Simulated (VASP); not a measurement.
VASP inputs for CsGeBr₃ (strained database structure)

INCAR

```
ENCUT = 520
LASPH = .TRUE.
EDIFF = 1E-7
IBRION = -1
ISIF = 2
PREC = Accurate
LCHARG = .FALSE.
ISMEAR = -1
LREAL = .FALSE.
SIGMA = 0.02
NELM = 120
GGA = PE
NSW = 0
NBANDS = 30
LWAVE = .FALSE.
```

KPOINTS

```
KPOINTS created by Atomic Simulation Environment
0
Gamma
6 6 6
0 0 0
```

KPOINTS_OPT

```
special points
4
Reciprocal
0.0000000000 0.0000000000 0.0000000000 1
0.0000000000 0.5000000000 0.0000000000 1
0.5000000000 0.5000000000 0.0000000000 1
0.5000000000 0.5000000000 0.5000000000 1
```

POSCAR

```
Cs Ge Br
 1.0000000000000000
     5.5569268768000004    0.0000000000000000    0.0000000000000000
     0.0000000000000000    5.5780431989999997    0.0000000000000000
     0.0000000000000000    0.0000000000000000    5.5569268768000004
 Cs  Ge  Br
   1   1   3
Cartesian
  0.0000000000000000  0.0000000000000000  0.0000000000000000
  2.7784634384000002  2.7890215994999998  2.7784634384000002
  2.7784634384000002  2.7890215994999998  0.0000000000000000
  2.7784634384000002  0.0000000000000000  2.7784634384000002
  0.0000000000000000  2.7890215994999998  2.7784634384000002
```

VASP ran with the recommended PBE PAW datasets (44 valence electrons in the cell).

Problem. Predict the results.

Solution. gap between bands v and c 0.63 eV; least direct gap 0.63 eV; pressure 0.6 GPa.

Band v is the last that the valence electrons fill when counted band by band, and c is the next. Levels in eV from the top of v:

```json
{"point": "Γ", "v−1": "-2.21", "v": "-2.21", "c": "3.18", "c+1": "3.89"}
{"point": "X", "v−1": "-2.41", "v": "-1.72", "c": "1.56", "c+1": "4.74"}
{"point": "M", "v−1": "-1.84", "v": "-0.85", "c": "1.16", "c+1": "1.18"}
{"point": "R", "v−1": "-1.81", "v": "0.00", "c": "0.63", "c+1": "0.65"}
```

Run time: the PBE single point behind this (5 atoms in its input) took 2.9 min on one MPI rank of Intel Xeon Platinum 8488C. Launch command: `mpirun -np 1 vasp_std`. The host was shared, so the time is rough.
